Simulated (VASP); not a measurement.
# Si (I4_1/amd) in VASP: a series of runs

The runs below take Si through single point, with r2SCAN.

Program: VASP 6.6.1. These are calculated values, not measurements. Logs are shortened: lines on timing, memory, paths and dates and some standing lists are left out, and cuts for length are marked.

## Step 1: The cell of the first run

It takes space group I4_1/amd (No. 141, tetragonal). Conventional cell: a = 5.070 Å, b = 5.070 Å, c = 2.373 Å, α = 90.00°, β = 90.00°, γ = 90.00°. Si (site symmetry -4m2) has 10 Si at 2.37 to 3.10 Å within 3.1 Å.

## Step 2: Single point, r2SCAN

Contents of POSCAR:

```
Si
1.0
   -2.5348691257      2.5348691257      1.1865866559
    2.5348691257     -2.5348691257      1.1865866559
    2.5348691257      2.5348691257     -1.1865866559
Si
2
Direct
    0.2500000000      0.7500000000      0.5000000000
    0.5000000000      0.5000000000      0.0000000000
```

Contents of INCAR.step1:

```
PREC     = Accurate       # precision mode
ENCUT    = 520            # plane-wave cutoff, eV
ISMEAR   = 0              # smearing method
SIGMA    = 0.15           # smearing width, eV
LREAL    = F              # projectors in reciprocal space
LASPH    = T              # aspherical terms in the spheres
NELM     = 100            # most SCF steps
NBANDS   = 11             # bands
GGA      = PE             # functional
ALGO     = Normal         # electronic algorithm
EDIFF    = 1E-4           # SCF threshold, eV
LWAVE    = T              # write WAVECAR
LCHARG   = F              # write CHGCAR
```

Contents of INCAR.step2:

```
PREC     = Accurate       # precision mode
ENCUT    = 520            # plane-wave cutoff, eV
EDIFF    = 1E-7           # SCF threshold, eV
ISMEAR   = 0              # smearing method
SIGMA    = 0.15           # smearing width, eV
LREAL    = F              # projectors in reciprocal space
LASPH    = T              # aspherical terms in the spheres
NELM     = 100            # most SCF steps
ALGO     = Normal         # electronic algorithm
ISIF     = 2              # what is computed and relaxed
LWAVE    = F              # write WAVECAR
LCHARG   = F              # write CHGCAR
METAGGA  = R2SCAN         # meta-GGA
LMIXTAU  = T            
NBANDS   = 11             # bands
ISTART   = 1
```

Contents of KPOINTS:

```
regular mesh
0
Gamma
  28 28 28
```

Potentials or basis: VASP PAW PBE potentials, release 64 (Si).

The run is started by

```console
cat potpaw_PBE.64/Si/POTCAR > POTCAR
cp INCAR.step1 INCAR
mpirun -np 1 vasp_std > vasp.out
cp INCAR.step2 INCAR
mpirun -np 1 vasp_std > vasp.out
```

OUTCAR:

```text
PREC = Accurate
   ENCUT = 520
   EDIFF = 1E-7
   ISMEAR = 0
   LREAL = F
   LASPH = T
   NELM = 100
   ISIF = 2
   METAGGA = R2SCAN
   ISTART = 1

 ion  position               nearest neighbor table
   1  0.250  0.750  0.500-   2 2.60   2 2.60   2 2.60   2 2.60   2 3.10   2 3.10   2 3.10   2 3.10

   2  0.500  0.500  0.000-   1 2.60   1 2.60   1 2.60   1 2.60   1 3.10   1 3.10   1 3.10   1 3.10

  LATTYP: Found a body centered tetragonal cell.
 ALAT       =     5.0697382514
 C/A-ratio  =     0.4681056879

  Lattice vectors:

 A1 = (  -2.5348691257,   2.5348691257,   1.1865866559)
 A2 = (   2.5348691257,  -2.5348691257,   1.1865866559)
 A3 = (   2.5348691257,   2.5348691257,  -1.1865866559)

Analysis of symmetry for initial positions (statically):
=====================================================================
 Subroutine PRICEL returns:
 Original cell was already a primitive cell.

 Routine SETGRP: Setting up the symmetry group for a
 body centered tetragonal supercell.

 Subroutine GETGRP returns: Found 16 space group operations
 (whereof  8 operations were pure point group operations)
 out of a pool of 16 trial point group operations.

The static configuration has the point symmetry D_2d.
 The point group associated with its full space group is D_4h.

Analysis of symmetry for dynamics (positions and initial velocities):
=====================================================================
 Subroutine PRICEL returns:
 Original cell was already a primitive cell.

 Routine SETGRP: Setting up the symmetry group for a
 body centered tetragonal supercell.

 Subroutine GETGRP returns: Found 16 space group operations
 (whereof  8 operations were pure point group operations)
 out of a pool of 16 trial point group operations.

The dynamic configuration has the point symmetry D_2d.
 The point group associated with its full space group is D_4h.

 Subroutine INISYM returns: Found 16 space group operations
 (whereof  8 operations are pure point group operations),
 and found     1 'primitive' translations

----------------------------------------------------------------------------------------

                                     Primitive cell

  volume of cell :      30.4979

  direct lattice vectors                    reciprocal lattice vectors
    -2.534869126  2.534869126  1.186586656     0.000000000  0.197248842  0.421376726
     2.534869126 -2.534869126  1.186586656     0.197248842  0.000000000  0.421376726
[... 94 lines left out ...]
   TEBEG  =    0.0;   TEEND  =   0.0 temperature during run
   PSTRESS=    0.0 pullay stress
   NELECT =       8.0000    total number of electrons
   NUPDOWN=      -1.0000    fix difference up-down
   EMIN   =  10.00;   EMAX   =-10.00  energy-range for DOS
   EFERMI =   0.00;   METHOD = LEGACY
   ISMEAR =     0;   SIGMA  =   0.15  broadening in eV -4-tet -1-fermi 0-gaus
   EFERMI_NEDOS =   21; number of points for ismear=-14 and -15
   IALGO  =     38    algorithm
   IMIX   =      4    mixing-type and parameters
     AMIX     =   0.40;   BMIX     =  1.00
     AMIX_MAG =   1.60;   BMIX_MAG =  1.00
  volume/ion in A,a.u.               =      15.25       102.91
  Fermi-wavevector in a.u.,A,eV,Ry     =   1.047968  1.980372 14.942418  1.098237
  Thomas-Fermi vector in A             =   2.182870
   LORBIT       =      0    0 simple, 1 ext, 2 COOP (PROOUT), +10 PAW based schemes
   METAGGA = R2SCAN    functional components
   LHFCALC =     F    Hartree Fock is set to
   AEXX    =    0.0000 exact exchange contribution
   IVDW    =     0    specifies the selected vdW correction
   LEPSILON=     F    determine dielectric tensor
   LRPA    =     F    only Hartree local field effects (RPA)
 non-spin polarized calculation
 Gauss-broadening in eV      SIGMA  =   0.15
  energy-cutoff  :      520.00
  volume of cell :       30.50
 maximum number of plane-waves:       853
   NGX = 13   NGY = 13   NGZ = 13

 number of electron       8.0000000 magnetization

 Free energy of the ion-electron system (eV)
  ---------------------------------------------------
  ext. energy  EPLUGINS =         0.00000000
  ---------------------------------------------------
  free energy    TOTEN  =       -16.45670554 eV

  energy without entropy =      -16.44861304  energy(sigma->0) =      -16.45265929

 E-fermi :   9.0792     XC(G=0): -11.4675

 val. band max:        9.0787831783   @ k =  -0.2143   0.5000   0.0357
 cond. band min:       9.0812337493   @ k =  -0.3571   0.1786   0.0357
 fundamental gap:      0.0024505710
 Fermi energy:         9.0792373137

 k-point     1 :       0.0000    0.0000    0.0000
  band No.  band energies     occupation
      1      -5.4325      2.00000
      2       4.5931      2.00000
      3       5.4548      2.00000
      4       5.4548      2.00000
      5      10.5510      0.00000
      6      16.4692      0.00000
      7      16.4692      0.00000
      8      16.5007      0.00000
      9      18.7746      0.00000
     10      23.3613      0.00000
     11      23.6424      0.00000
[... 309 lines left out ...]
 k-point    24 :       0.3214    0.0357    0.0000
  band No.  band energies     occupation
      1      -1.3915      2.00000
      2       5.0441      2.00000
      3       7.2810      2.00000
      4       7.7777      2.00000
      5      10.1478      0.00000
      6      12.9298      0.00000
      7      13.4131      0.00000
      8      14.3793      0.00000
      9      16.1567      0.00000
     10      16.7209      0.00000
     11      20.1112      0.00000

 [... further k-points ...]

------------------------ aborting loop because EDIFF is reached ----------------------------------------

  FORCE on cell =-STRESS in cart. coord.  units (eV):
  Direction    XX          YY          ZZ          XY          YZ          ZX
  --------------------------------------------------------------------------------------
  -------------------------------------------------------------------------------------
  Total       -1.0910498     -1.0910498      3.7018602      0.0000000      0.0000000      0.0000000
  in kB      -57.3171562    -57.3171562    194.4733331      0.0000000      0.0000000      0.0000000
  external PRESSURE =      26.6130069 kB  Pullay stress =       0.0000000 kB

 VOLUME and BASIS-vectors are now :
 -----------------------------------------------------------------------------
  energy-cutoff  :      520.00
  volume of cell :       30.50
      direct lattice vectors                 reciprocal lattice vectors
    -2.534869126  2.534869126  1.186586656     0.000000000  0.197248842  0.421376726
     2.534869126 -2.534869126  1.186586656     0.197248842  0.000000000  0.421376726
     2.534869126  2.534869126 -1.186586656     0.197248842  0.197248842  0.000000000

 POSITION                                       TOTAL-FORCE (eV/Angst)
 -----------------------------------------------------------------------------------
      2.53487      0.00000      0.59329        -0.000000      0.000000      0.000000
      0.00000      0.00000      1.18659         0.000000     -0.000000     -0.000000
 -----------------------------------------------------------------------------------
    total drift:                                0.000000      0.000000      0.000000

  FREE ENERGIE OF THE ION-ELECTRON SYSTEM (eV)
  ---------------------------------------------------
  free  energy   TOTEN  =       -16.4567055370 eV

  energy  without entropy=      -16.4486130447  energy(sigma->0) =      -16.45265929
```

Wall time 38 min (1 thread of Intel Xeon Platinum 8259CL at 2.50GHz (Skylake/Cascade Lake), shared host); peak memory 0.52 GiB.

Results:

* Free energy: -16.4567 eV
* Pressure: 2.7 GPa
* Band gap on the k mesh: zero (band 4 reaches 10.49 eV, above the bottom of band 5 at 5.49 eV)

Levels at points of the mesh, in eV from the Fermi level:
```csv
k point,band 1,band 2,band 3,band 4,band 5,band 6,band 7,band 8
"(0.00, 0.00, 0.00)",-14.51,-4.49,-3.62,-3.62,1.47,7.39,7.39,7.42
"(0.50, 0.00, 0.00)",-6.52,-6.37,-2.77,-1.12,-0.58,1.78,4.79,5.84
"(0.50, 0.50, 0.00)",-11.64,-11.64,-0.84,-0.84,0.95,0.95,11.47,11.47
"(0.50, 0.50, 0.50)",-9.80,-9.80,-7.30,-7.30,9.74,9.74,10.91,10.91
```

Caveat: the PAW data sets were made with another functional, which shifts forces and pressure a little.

(Continued in part 2 of 2.)
